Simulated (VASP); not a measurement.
# Nb3W (Cmmm) in VASP: a series of runs, part 2 of 2

VASP 6.6.1.

### 3 Single point, PBEsol (Au replaced by W, lengths x 1.025, strained)

File INCAR:

```
SYSTEM = Nb3W
PREC = Accurate ; ENCUT = 520
EDIFF = 1E-7 ; ISMEAR = 0
SIGMA = 0.1 ; LREAL = .False.
LASPH = .True. ; NELM = 100
ALGO = Normal ; ISIF = 2
LWAVE = .False. ; LCHARG = .False.
GGA = PS ; NBANDS = 34
```

File KPOINTS:

```
regular mesh
0
Gamma
  6 6 2
  0 0 0
```

File POSCAR:

```
Nb3W
1.0
    1.6918307114     -2.2249753080      0.0000000000
    1.6918307114      2.2249753080      0.0000000000
    0.0000000000      0.0000000000      9.1923789398
Nb W
3 1
Direct
    0.5000000000      0.5000000000      0.7670205341
    0.0000000000      0.0000000000      0.5000000000
    0.5000000000      0.5000000000      0.2329794659
    0.0000000000      0.0000000000      0.0000000000
```

Potentials or basis: VASP PAW PBE potentials, release 64 (Nb_sv, W_sv).

Launch:

```bash
> cat potpaw_PBE.64/Nb_sv/POTCAR potpaw_PBE.64/W_sv/POTCAR > POTCAR
> mpirun -np 1 vasp_std > vasp.out
```

OUTCAR:

```text
SYSTEM = Nb3W
   PREC = Accurate
   ENCUT = 520
   EDIFF = 1E-7
   ISMEAR = 0
   LREAL = .False.
   LASPH = .True.
   NELM = 100
   ISIF = 2
   GGA = PS

 ion  position               nearest neighbor table
   1  0.500  0.500  0.767-   4 2.73   4 2.73   2 2.98   2 2.98   4 3.09   4 3.09
   2  0.000  0.000  0.500-   1 2.98   3 2.98   1 2.98   3 2.98
   3  0.500  0.500  0.233-   4 2.73   4 2.73   2 2.98   2 2.98   4 3.09   4 3.09
   4  0.000  0.000  0.000-   1 2.73   3 2.73   1 2.73   3 2.73   1 3.09   3 3.09   1 3.09   3 3.09

  LATTYP: Found a base centered orthorhombic cell.
 ALAT       =     3.3836614228
 B/A-ratio  =     1.3151288087
 C/A-ratio  =     2.7166958484

  Lattice vectors:

 A1 = (   1.6918307114,  -2.2249753080,   0.0000000000)
 A2 = (   1.6918307114,   2.2249753080,   0.0000000000)
 A3 = (   0.0000000000,   0.0000000000,   9.1923789398)

Analysis of symmetry for initial positions (statically):
=====================================================================
 Subroutine PRICEL returns:
 Original cell was already a primitive cell.

 Routine SETGRP: Setting up the symmetry group for a
 base centered orthorhombic supercell.

 Subroutine GETGRP returns: Found  8 space group operations
 (whereof  8 operations were pure point group operations)
 out of a pool of  8 trial point group operations.

The static configuration has the point symmetry D_2h.

Analysis of symmetry for dynamics (positions and initial velocities):
=====================================================================
 Subroutine PRICEL returns:
 Original cell was already a primitive cell.

 Routine SETGRP: Setting up the symmetry group for a
 base centered orthorhombic supercell.

 Subroutine GETGRP returns: Found  8 space group operations
 (whereof  8 operations were pure point group operations)
 out of a pool of  8 trial point group operations.

The dynamic configuration has the point symmetry D_2h.

 Subroutine INISYM returns: Found  8 space group operations
 (whereof  8 operations are pure point group operations),
 and found     1 'primitive' translations

----------------------------------------------------------------------------------------

                                     Primitive cell

  volume of cell :      69.2054

  direct lattice vectors                    reciprocal lattice vectors
     1.691830711 -2.224975308  0.000000000     0.295537843 -0.224721595  0.000000000
     1.691830711  2.224975308  0.000000000     0.295537843  0.224721595  0.000000000
     0.000000000  0.000000000  9.192378940     0.000000000  0.000000000  0.108785768

  length of vectors
     2.795139760  2.795139760  9.192378940     0.371271346  0.371271346  0.108785768

  position of ions in fractional coordinates (direct lattice)
     0.500000000  0.500000000  0.767020534
     0.000000000  0.000000000  0.500000000
     0.500000000  0.500000000  0.232979466
     0.000000000  0.000000000  0.000000000

  ion indices of the primitive-cell ions
   primitive index   ion index
                 1           1
                 2           2
                 3           3
                 4           4

----------------------------------------------------------------------------------------
[... 24 lines left out ...]

 Following reciprocal coordinates:
            Coordinates               Weight
  0.000000  0.000000  0.000000      1.000000
  0.166667 -0.000000  0.000000      4.000000
  0.333333 -0.000000  0.000000      4.000000
  0.500000  0.000000  0.000000      2.000000
  0.166667  0.166667  0.000000      2.000000
  0.333333  0.166667  0.000000      4.000000
[... 16 lines left out ...]
  0.333333  0.333333  0.500000      2.000000
  0.500000  0.333333  0.500000      4.000000
 [... further k-points ...]
   k-points           NKPTS =     26   k-points in BZ     NKDIM =     26   number of bands    NBANDS=     34
   number of dos      NEDOS =    301   number of ions     NIONS =      4
   total plane-waves  NPLWV =  40320
   dimension x,y,z NGX =    24 NGY =   24 NGZ =   70
   dimension x,y,z NGXF=    48 NGYF=   48 NGZF=  140
   ions per type =               3   1
   NGX,Y,Z   is equivalent  to a cutoff of  14.27, 14.27, 12.66 a.u.
   NGXF,Y,Z  is equivalent  to a cutoff of  28.55, 28.55, 25.32 a.u.
 SYSTEM =  Nb3W
   PREC   = accura    normal or accurate (medium, high low for compatibility)
   ISTART =      0    job   : 0-new  1-cont  2-samecut
   ICHARG =      2    charge: 1-file 2-atom 10-const
   ISPIN  =      1    spin polarized calculation?
   LNONCOLLINEAR =      F non collinear calculations
   LSORBIT =      F    spin-orbit coupling
   LASPH  =      T    aspherical Exc in radial PAW
   ENCUT  =  520.0 eV  38.22 Ry    6.18 a.u.   5.20  5.20 17.09*2*pi/ulx,y,z
   NELM   =    100;   NELMIN=  2; NELMDL= -5     # of ELM steps
   EDIFF  = 0.1E-06   stopping-criterion for ELM
   LREAL  =      F    real-space projection
   EDIFFG = 0.1E-05   stopping-criterion for IOM
   NSW    =      0    number of steps for IOM
   IBRION =     -1    ionic relax: 0-MD 1-quasi-New 2-CG
   NFREE  =      0    steps in history (QN), initial steepest desc. (CG)
   ISIF   =      2    stress and relaxation
   ISYM   =      2    0-nonsym 1-usesym 2-fastsym
   POTIM  = 0.5000    time-step for ionic-motion
   TEBEG  =    0.0;   TEEND  =   0.0 temperature during run
   PSTRESS=    0.0 pullay stress
   NELECT =      53.0000    total number of electrons
   NUPDOWN=      -1.0000    fix difference up-down
   EMIN   =  10.00;   EMAX   =-10.00  energy-range for DOS
   EFERMI =   0.00;   METHOD = LEGACY
   ISMEAR =     0;   SIGMA  =   0.10  broadening in eV -4-tet -1-fermi 0-gaus
   EFERMI_NEDOS =   21; number of points for ismear=-14 and -15
   IALGO  =     38    algorithm
   IMIX   =      4    mixing-type and parameters
     AMIX     =   0.40;   BMIX     =  1.00
     AMIX_MAG =   1.60;   BMIX_MAG =  1.00
  volume/ion in A,a.u.               =      17.30       116.76
  Fermi-wavevector in a.u.,A,eV,Ry     =   1.497799  2.830429 30.523323  2.243401
  Thomas-Fermi vector in A             =   2.609640
   LORBIT       =      0    0 simple, 1 ext, 2 COOP (PROOUT), +10 PAW based schemes
   GGA     = PS    functional components
   LHFCALC =     F    Hartree Fock is set to
   AEXX    =    0.0000 exact exchange contribution
   IVDW    =     0    specifies the selected vdW correction
   LEPSILON=     F    determine dielectric tensor
   LRPA    =     F    only Hartree local field effects (RPA)
 non-spin polarized calculation
 Gauss-broadening in eV      SIGMA  =   0.10
  energy-cutoff  :      520.00
  volume of cell :       69.21
 maximum number of plane-waves:      1882
 NGX is ok and might be reduce to    24
   NGX = 11   NGY = 11   NGZ = 35

 number of electron      53.0000001 magnetization

 Free energy of the ion-electron system (eV)
  ---------------------------------------------------
  ext. energy  EPLUGINS =         0.00000000
  ---------------------------------------------------
  free energy    TOTEN  =       -46.50386711 eV

  energy without entropy =      -46.47802012  energy(sigma->0) =      -46.49094361

 E-fermi :  11.1473     XC(G=0): -12.9274

 val. band max:       11.1413846761   @ k =   0.0000   0.0000   0.5000
 cond. band min:      11.1488751581   @ k =   0.5000   0.5000   0.5000
 fundamental gap:      0.0074904819
 Fermi energy:        11.1472897466

 k-point     1 :       0.0000    0.0000    0.0000
  band No.  band energies     occupation
      1     -62.3179      2.00000
      2     -43.0805      2.00000
      3     -43.0267      2.00000
      4     -42.9624      2.00000
      5     -26.6029      2.00000
      6     -26.2745      2.00000
[... 877 lines left out ...]
     33      15.3340      0.00000
     34      15.8977      0.00000

 [... further k-points ...]

------------------------ aborting loop because EDIFF is reached ----------------------------------------

  FORCE on cell =-STRESS in cart. coord.  units (eV):
  Direction    XX          YY          ZZ          XY          YZ          ZX
  --------------------------------------------------------------------------------------
  -------------------------------------------------------------------------------------
  Total       -4.8109608      0.7375355      0.8330179      0.0000000      0.0000000      0.0000000
  in kB     -111.3787626     17.0747172     19.2852335      0.0000000      0.0000000      0.0000000
  external PRESSURE =     -25.0062707 kB  Pullay stress =       0.0000000 kB

 VOLUME and BASIS-vectors are now :
 -----------------------------------------------------------------------------
  energy-cutoff  :      520.00
  volume of cell :       69.21
      direct lattice vectors                 reciprocal lattice vectors
     1.691830711 -2.224975308  0.000000000     0.295537843 -0.224721595  0.000000000
     1.691830711  2.224975308  0.000000000     0.295537843  0.224721595  0.000000000
     0.000000000  0.000000000  9.192378940     0.000000000  0.000000000  0.108785768

 POSITION                                       TOTAL-FORCE (eV/Angst)
 -----------------------------------------------------------------------------------
      1.69183      0.00000      7.05074        -0.000000     -0.000000     -0.932990
      0.00000      0.00000      4.59619         0.000000     -0.000000      0.000000
      1.69183      0.00000      2.14164        -0.000000     -0.000000      0.932990
      0.00000      0.00000      0.00000         0.000000      0.000000      0.000000
 -----------------------------------------------------------------------------------
    total drift:                               -0.000000     -0.000000      0.000000

  FREE ENERGIE OF THE ION-ELECTRON SYSTEM (eV)
  ---------------------------------------------------
  free  energy   TOTEN  =       -46.5038671095 eV

  energy  without entropy=      -46.4780201157  energy(sigma->0) =      -46.49094361
```

OSZICAR:

```text
N       E                     dE             d eps       ncg     rms          rms(c)
DAV:   1     0.685943825018E+03    0.68594E+03   -0.28428E+04  1768   0.168E+03
DAV:   2     0.108452281454E+02   -0.67510E+03   -0.66166E+03  1894   0.666E+02
DAV:   3    -0.447339146461E+02   -0.55579E+02   -0.53642E+02  3006   0.144E+02
DAV:   4    -0.483883627940E+02   -0.36544E+01   -0.35670E+01  2896   0.320E+01
DAV:   5    -0.485721377648E+02   -0.18377E+00   -0.18295E+00  2856   0.679E+00    0.244E+01
DAV:   6    -0.467768367087E+02    0.17953E+01   -0.34151E+00  2480   0.140E+01    0.903E+00
DAV:   7    -0.465728950749E+02    0.20394E+00   -0.22834E+00  2984   0.994E+00    0.251E+00
DAV:   8    -0.465046325748E+02    0.68263E-01   -0.68431E-01  2688   0.424E+00    0.177E+00
DAV:   9    -0.465059982941E+02   -0.13657E-02   -0.10897E-01  2590   0.172E+00    0.123E+00
DAV:  10    -0.465045752613E+02    0.14230E-02   -0.63596E-02  2454   0.183E+00    0.189E-01
DAV:  11    -0.465037905400E+02    0.78472E-03   -0.48557E-03  2544   0.516E-01    0.553E-02
DAV:  12    -0.465038653145E+02   -0.74774E-04   -0.50684E-04  3000   0.142E-01    0.371E-02
DAV:  13    -0.465038693357E+02   -0.40212E-05   -0.35753E-05  2792   0.449E-02    0.114E-02
DAV:  14    -0.465038682820E+02    0.10537E-05   -0.39617E-06  2848   0.163E-02    0.409E-03
DAV:  15    -0.465038671913E+02    0.10906E-05   -0.47911E-07  2120   0.693E-03    0.759E-04
DAV:  16    -0.465038671095E+02    0.81828E-07   -0.62817E-08  1552   0.218E-03
   1 F= -.46503867E+02 E0= -.46490944E+02  d E =-.258470E-01
```

stdout:

```text
POSCAR found type information on POSCAR NbW
 POSCAR found :  2 types and       4 ions
 scaLAPACK will be used
 -----------------------------------------------------------------------------
|                                                                             |
|                                                                             |
|     You enforced a specific xc type in the INCAR file but a different       |
|     I HOPE YOU KNOW WHAT YOU ARE DOING!                                     |
|                                                                             |
 -----------------------------------------------------------------------------

 LDA part: xc-table for (Slater+PW92), standard interpolation
 POSCAR, INCAR and KPOINTS ok, starting setup
 FFT: planning ... GRIDC
 FFT: planning ... GRID_SOFT
 FFT: planning ... GRID
 WAVECAR not read
 entering main loop
```

It took 59 s on 1 thread of Intel Xeon Platinum 8488C (Sapphire Rapids), shared host; peak memory 0.21 GiB.

Results:

| Property | Result |
| --- | --- |
| Free energy | -46.5039 eV |
| Pressure | -2.5 GPa |
| Largest force | 0.933 eV/Å |

Forces in eV/Å, atoms in the order of the input:
```
Nb   0.000  0.000 -0.933
Nb   0.000  0.000  0.000
Nb   0.000  0.000  0.933
W    0.000  0.000  0.000
```

Caveat: the k points lie up to 0.39 Å⁻¹ apart; the cell differs from its parent crystal (Au replaced by W, lengths x 1.025, strained); the PAW data sets were made with another functional, which shifts forces and pressure a little; spin-orbit coupling is left out, which moves the levels of the heavy elements.
